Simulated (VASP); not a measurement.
# Bi2Te3 (R-3m) in VASP: single point with PBE+D3(BJ)

Aim: the single point of Bi2Te3 with PBE+D3(BJ).

Everything below comes from runs of VASP 6.6.1. Logs are shortened: lines on timing, memory, paths and dates and some standing lists are left out, and cuts for length are marked.

**What was measured.**

From “Vacancy and Antisite-Induced Ferromagnetism in Liquid-Phase Exfoliated Bi2Te3”, 2024, arxiv:2412.10539, for a bulk crystal of Bi2Te3: band gap 0.17 eV.

The results are compared with them further down.

## (1) The cell of the first run

It takes space group R-3m (No. 166, trigonal). The conventional cell has a = 4.388 Å, b = 4.388 Å, c = 30.279 Å, α = 90.00°, β = 90.00°, γ = 120.00°. Within 4.0 Å of Bi (site symmetry 3m) lie 6 Te at 3.07 to 3.24 Å. Within 4.6 Å of Te (site symmetry -3m) lie 6 Bi at 3.24 Å and 12 Te at 4.39 to 4.53 Å. Te (site symmetry 3m) has 3 Bi at 3.07 Å and 3 Te at 3.62 Å within 4.0 Å.

## (2) Single point, PBE+D3(BJ)

Contents of INCAR:

```
SYSTEM = Bi2Te3
PREC = Accurate ; ENCUT = 520
EDIFF = 1E-6 ; ISMEAR = -1
SIGMA = 0.02 ; LREAL = .FALSE.
LASPH = .TRUE. ; NELM = 60
ALGO = Normal ; ISIF = 2
LWAVE = .FALSE. ; LCHARG = .FALSE.
GGA = PE ; IVDW = 12
NBANDS = 32
```

Contents of KPOINTS:

```
regular mesh
0
G
  7 7 7
  0 0 0
```

Contents of POSCAR:

```
Bi2Te3
1.0
    2.1937615846      1.2665688431     10.0928889523
   -2.1937615846      1.2665688431     10.0928889523
    0.0000000000     -2.5331376811     10.0928889530
Bi Te
2 3
Direct
    0.4001645824      0.4001645824      0.4001645824
    0.5998354176      0.5998354176      0.5998354176
    0.0000000000      0.0000000000      0.0000000000
    0.7907130923      0.7907130923      0.7907130923
    0.2092869077      0.2092869077      0.2092869077
```

Potentials or basis: VASP PAW PBE potentials, release 64 (Bi_d, Te).

The run is started by

```sh
> cat potpaw_PBE.64/Bi_d/POTCAR potpaw_PBE.64/Te/POTCAR > POTCAR
> mpirun -np 1 vasp_std > vasp.out
```

OUTCAR:

```text
SYSTEM = Bi2Te3
   PREC = Accurate
   ENCUT = 520
   EDIFF = 1E-6
   ISMEAR = -1
   LREAL = .FALSE.
   LASPH = .TRUE.
   NELM = 60
   ISIF = 2
   GGA = PE
   IVDW = 12
 IVDW          = 12

 ion  position               nearest neighbor table
   1  0.400  0.400  0.400-   4 3.07   4 3.07   4 3.07   3 3.24   3 3.24   3 3.24
   2  0.600  0.600  0.600-   5 3.07   5 3.07   5 3.07   3 3.24   3 3.24   3 3.24
   3  0.000  0.000  0.000-   2 3.24   1 3.24   2 3.24   2 3.24   1 3.24   1 3.24
   4  0.791  0.791  0.791-   1 3.07   1 3.07   1 3.07   5 3.62   5 3.62   5 3.62
   5  0.209  0.209  0.209-   2 3.07   2 3.07   2 3.07   4 3.62   4 3.62   4 3.62

  LATTYP: Found a trigonal (rhomboedric) cell.
 ALAT       =    10.4059210994
 COS(alpha) =     0.9111110466

  Lattice vectors:

 A1 = (   2.1937615846,   1.2665688431,  10.0928889523)
 A2 = (  -2.1937615846,   1.2665688431,  10.0928889523)
 A3 = (   0.0000000000,  -2.5331376811,  10.0928889530)

Analysis of symmetry for initial positions (statically):
=====================================================================
 Subroutine PRICEL returns:
 Original cell was already a primitive cell.

 Routine SETGRP: Setting up the symmetry group for a
 trigonal (rhombohedral) supercell.

 Subroutine GETGRP returns: Found 12 space group operations
 (whereof 12 operations were pure point group operations)
 out of a pool of 12 trial point group operations.

The static configuration has the point symmetry D_3d.

Analysis of symmetry for dynamics (positions and initial velocities):
=====================================================================
 Subroutine PRICEL returns:
 Original cell was already a primitive cell.

 Routine SETGRP: Setting up the symmetry group for a
 trigonal (rhombohedral) supercell.

 Subroutine GETGRP returns: Found 12 space group operations
 (whereof 12 operations were pure point group operations)
 out of a pool of 12 trial point group operations.

The dynamic configuration has the point symmetry D_3d.

 Subroutine INISYM returns: Found 12 space group operations
 (whereof 12 operations are pure point group operations),
 and found     1 'primitive' translations

----------------------------------------------------------------------------------------

                                     Primitive cell

  volume of cell :     168.2616

  direct lattice vectors                    reciprocal lattice vectors
     2.193761585  1.266568843 10.092888952     0.227919024  0.131589110  0.033026553
    -2.193761585  1.266568843 10.092888952    -0.227919024  0.131589110  0.033026553
     0.000000000 -2.533137681 10.092888953     0.000000000 -0.263178220  0.033026553

  length of vectors
    10.405921099 10.405921099 10.405921099     0.265242396  0.265242396  0.265242396

  position of ions in fractional coordinates (direct lattice)
     0.400164582  0.400164582  0.400164582
     0.599835418  0.599835418  0.599835418
     0.000000000  0.000000000  0.000000000
     0.790713092  0.790713092  0.790713092
     0.209286908  0.209286908  0.209286908

  ion indices of the primitive-cell ions
   primitive index   ion index
                 1           1
                 2           2
                 3           3
                 4           4
                 5           5

----------------------------------------------------------------------------------------

 KPOINTS: regular mesh

Automatic generation of k-mesh.
 Grid dimensions read from file:
 generate k-points for:    7    7    7

 Generating k-lattice:

  Cartesian coordinates                     Fractional coordinates (reciprocal lattice)
     0.032559861  0.018798444  0.004718079     0.142857143 -0.000000000  0.000000000
    -0.032559861  0.018798444  0.004718079    -0.000000000  0.142857143  0.000000000
     0.000000000 -0.037596889  0.004718079     0.000000000  0.000000000  0.142857143

  Length of vectors
     0.037891771  0.037891771  0.037891771

  Shift w.r.t. Gamma in fractional coordinates (k-lattice)
     0.000000000  0.000000000  0.000000000

 Subroutine IBZKPT returns following result:
 ===========================================

 Found     44 irreducible k-points:

 Following reciprocal coordinates:
            Coordinates               Weight
  0.000000  0.000000  0.000000      1.000000
  0.142857  0.000000  0.000000      6.000000
  0.285714 -0.000000  0.000000      6.000000
  0.428571  0.000000  0.000000      6.000000
  0.142857  0.142857  0.000000      6.000000
  0.285714  0.142857  0.000000     12.000000
[... 16 lines left out ...]
  0.285714  0.285714  0.142857      6.000000
  0.428571  0.285714  0.142857     12.000000
 [... further k-points ...]
   k-points           NKPTS =     44   k-points in BZ     NKDIM =     44   number of bands    NBANDS=     32
   number of dos      NEDOS =    301   number of ions     NIONS =      5
   total plane-waves  NPLWV = 512000
   dimension x,y,z NGX =    80 NGY =   80 NGZ =   80
   dimension x,y,z NGXF=   160 NGYF=  160 NGZF=  160
   ions per type =               2   3
   NGX,Y,Z   is equivalent  to a cutoff of  12.78, 12.78, 12.78 a.u.
   NGXF,Y,Z  is equivalent  to a cutoff of  25.56, 25.56, 25.56 a.u.
 SYSTEM =  Bi2Te3
   PREC   = accura    normal or accurate (medium, high low for compatibility)
   ISTART =      0    job   : 0-new  1-cont  2-samecut
   ICHARG =      2    charge: 1-file 2-atom 10-const
   ISPIN  =      1    spin polarized calculation?
   LNONCOLLINEAR =      F non collinear calculations
   LSORBIT =      F    spin-orbit coupling
   LASPH  =      T    aspherical Exc in radial PAW
   ENCUT  =  520.0 eV  38.22 Ry    6.18 a.u.  19.35 19.35 19.35*2*pi/ulx,y,z
   NELM   =     60;   NELMIN=  2; NELMDL= -5     # of ELM steps
   EDIFF  = 0.1E-05   stopping-criterion for ELM
   LREAL  =      F    real-space projection
   EDIFFG = 0.1E-04   stopping-criterion for IOM
   NSW    =      0    number of steps for IOM
   IBRION =     -1    ionic relax: 0-MD 1-quasi-New 2-CG
   NFREE  =      0    steps in history (QN), initial steepest desc. (CG)
   ISIF   =      2    stress and relaxation
   ISYM   =      2    0-nonsym 1-usesym 2-fastsym
   POTIM  = 0.5000    time-step for ionic-motion
   TEBEG  =    0.0;   TEEND  =   0.0 temperature during run
   PSTRESS=    0.0 pullay stress
   NELECT =      48.0000    total number of electrons
   NUPDOWN=      -1.0000    fix difference up-down
   EMIN   =  10.00;   EMAX   =-10.00  energy-range for DOS
   EFERMI =   0.00;   METHOD = LEGACY
   ISMEAR =    -1;   SIGMA  =   0.02  broadening in eV -4-tet -1-fermi 0-gaus
   EFERMI_NEDOS =   21; number of points for ismear=-14 and -15
   IALGO  =     38    algorithm
   IMIX   =      4    mixing-type and parameters
     AMIX     =   0.40;   BMIX     =  1.00
     AMIX_MAG =   1.60;   BMIX_MAG =  1.00
  volume/ion in A,a.u.               =      33.65       227.10
  Fermi-wavevector in a.u.,A,eV,Ry     =   1.077689  2.036538 15.802001  1.161414
  Thomas-Fermi vector in A             =   2.213608
   LORBIT       =      0    0 simple, 1 ext, 2 COOP (PROOUT), +10 PAW based schemes
   GGA     = PE    functional components
   LHFCALC =     F    Hartree Fock is set to
   AEXX    =    0.0000 exact exchange contribution
   IVDW    =    12    specifies the selected vdW correction
   LEPSILON=     F    determine dielectric tensor
   LRPA    =     F    only Hartree local field effects (RPA)
 non-spin polarized calculation
  energy-cutoff  :      520.00
  volume of cell :      168.26
 maximum number of plane-waves:      4552
 NGX is ok and might be reduce to    80
   NGX = 39   NGY = 39   NGZ = 39

 number of electron      48.0000006 magnetization

 Free energy of the ion-electron system (eV)
  ---------------------------------------------------
  ext. energy  EPLUGINS =         0.00000000
  ---------------------------------------------------
  free energy    TOTEN  =       -18.32197871 eV

  energy without entropy =      -18.32197555  energy(sigma->0) =      -18.32197713

 E-fermi :   6.4301     XC(G=0):  -9.3588

 val. band max:        6.3043488655   @ k =   0.0000   0.0000   0.0000
 cond. band min:       6.5559061502   @ k =   0.0000   0.0000   0.0000
 fundamental gap:      0.2515572847
 Fermi energy:         6.4301422966

 k-point     1 :       0.0000    0.0000    0.0000
  band No.  band energies     occupation
      1     -16.9160      2.00000
      2     -16.9160      2.00000
      3     -16.9145      2.00000
      4     -16.9145      2.00000
      5     -16.9078      2.00000
      6     -16.9064      2.00000
[... 24 lines left out ...]
     31      11.1210      0.00000
     32      11.6120      0.00000

 k-point     2 :       0.1429    0.0000    0.0000
  band No.  band energies     occupation
      1     -16.9177      2.00000
      2     -16.9159      2.00000
      3     -16.9141      2.00000
      4     -16.9126      2.00000
      5     -16.9066      2.00000
      6     -16.9054      2.00000
[... 24 lines left out ...]
     31      10.5714      0.00000
     32      11.2268      0.00000

 k-point     3 :       0.2857   -0.0000    0.0000
  band No.  band energies     occupation
      1     -16.9221      2.00000
      2     -16.9198      2.00000
      3     -16.9113      2.00000
      4     -16.9095      2.00000
      5     -16.9078      2.00000
      6     -16.9055      2.00000
[... 24 lines left out ...]
     31      10.3950      0.00000
     32      11.7676      0.00000

 k-point     4 :       0.4286    0.0000    0.0000
  band No.  band energies     occupation
      1     -16.9260      2.00000
      2     -16.9232      2.00000
      3     -16.9109      2.00000
      4     -16.9094      2.00000
      5     -16.9082      2.00000
      6     -16.9071      2.00000
[... 24 lines left out ...]
     31      10.1351      0.00000
     32      11.1346      0.00000

 k-point     5 :       0.1429    0.1429    0.0000
  band No.  band energies     occupation
      1     -16.9177      2.00000
      2     -16.9159      2.00000
      3     -16.9141      2.00000
      4     -16.9126      2.00000
      5     -16.9066      2.00000
      6     -16.9053      2.00000
[... 584 lines left out ...]
     31       9.9350      0.00000
     32      11.3057      0.00000

 k-point    22 :      -0.1429    0.1429    0.1429
  band No.  band energies     occupation
      1     -16.9221      2.00000
      2     -16.9198      2.00000
      3     -16.9114      2.00000
      4     -16.9095      2.00000
      5     -16.9078      2.00000
      6     -16.9055      2.00000
[... 24 lines left out ...]
     31      10.0757      0.00000
     32      11.9329      0.00000

 k-point    23 :       0.2857    0.2857    0.1429
  band No.  band energies     occupation
      1     -16.9177      2.00000
      2     -16.9159      2.00000
      3     -16.9141      2.00000
      4     -16.9126      2.00000
      5     -16.9066      2.00000
      6     -16.9054      2.00000
[... 24 lines left out ...]
     31      10.8796      0.00000
     32      11.1821      0.00000

 k-point    24 :       0.4286    0.2857    0.1429
  band No.  band energies     occupation
      1     -16.9197      2.00000
      2     -16.9181      2.00000
      3     -16.9119      2.00000
      4     -16.9118      2.00000
      5     -16.9058      2.00000
      6     -16.9056      2.00000
[... 24 lines left out ...]
     31      10.7027      0.00000
     32      10.7486      0.00000

 [... further k-points ...]

------------------------ aborting loop because EDIFF is reached ----------------------------------------

 Edisp (eV)   -2.25309

 E8    (eV) :    -1.0695

  FORCE on cell =-STRESS in cart. coord.  units (eV):
  Direction    XX          YY          ZZ          XY          YZ          ZX
  --------------------------------------------------------------------------------------
  -------------------------------------------------------------------------------------
  Total      -0.02902    -0.02902    -0.02744     0.00000     0.00000     0.00000
  in kB      -0.27631    -0.27631    -0.26129     0.00000     0.00000     0.00000
  external pressure =       -0.27 kB  Pullay stress =        0.00 kB

 VOLUME and BASIS-vectors are now :
 -----------------------------------------------------------------------------
  energy-cutoff  :      520.00
  volume of cell :      168.26
      direct lattice vectors                 reciprocal lattice vectors
     2.193761585  1.266568843 10.092888952     0.227919024  0.131589110  0.033026553
    -2.193761585  1.266568843 10.092888952    -0.227919024  0.131589110  0.033026553
     0.000000000 -2.533137681 10.092888953     0.000000000 -0.263178220  0.033026553

 POSITION                                       TOTAL-FORCE (eV/Angst)
 -----------------------------------------------------------------------------------
      0.00000      0.00000     12.11645         0.000000     -0.000000     -0.009679
      0.00000      0.00000     18.16222         0.000000      0.000000      0.009679
      0.00000      0.00000      0.00000        -0.000000     -0.000000      0.000000
      0.00000      0.00000     23.94174         0.000000      0.000000      0.012544
      0.00000      0.00000      6.33693         0.000000     -0.000000     -0.012544
 -----------------------------------------------------------------------------------
    total drift:                               -0.000000     -0.000000     -0.000000

  FREE ENERGIE OF THE ION-ELECTRON SYSTEM (eV)
  ---------------------------------------------------
  free  energy   TOTEN  =       -20.5750677013 eV

  energy  without entropy=      -20.5750645396  energy(sigma->0) =      -20.57506612
```

Wall time 12 min (1 thread of AMD EPYC 9R45 (Zen 5), shared host); peak memory 0.95 GiB.

Results:

* Free energy: -20.5751 eV
* Pressure: 0.0 GPa
* Largest force: 0.013 eV/Å
* Band gap on the k mesh: 0.25 eV
* Dispersion energy per atom: -0.451 eV

Forces in eV/Å, atoms in the order of the input:
```
Bi   0.000  0.000 -0.010
Bi   0.000  0.000  0.010
Te   0.000  0.000  0.000
Te   0.000  0.000  0.013
Te   0.000  0.000 -0.013
```

Levels at points of the mesh, in eV from the valence-band top:
| k point | band 21 | band 22 | band 23 | band 24 | band 25 | band 26 | band 27 | band 28 |
| --- | --- | --- | --- | --- | --- | --- | --- | --- |
| (0.00, 0.00, 0.00) | -1.76 | -0.90 | -0.90 | 0.00 | 0.25 | 0.61 | 0.61 | 1.94 |

Caveat: spin-orbit coupling is left out, which moves the levels of the heavy elements.

## (3) Against experiment

Step 2. Measured gap of Bi2Te3: 0.17 eV (quoted in “Vacancy and Antisite-Induced Ferromagnetism in Liquid-Phase Exfoliated Bi2Te3”, 2024, arxiv:2412.10539). This calculation gives 0.25 eV (+0.08 eV). Spin-orbit coupling on Bi, Te is left out. The value is that of PBE+D3(BJ) on a finite k mesh, which can miss the band edges, without temperature or zero-point motion.
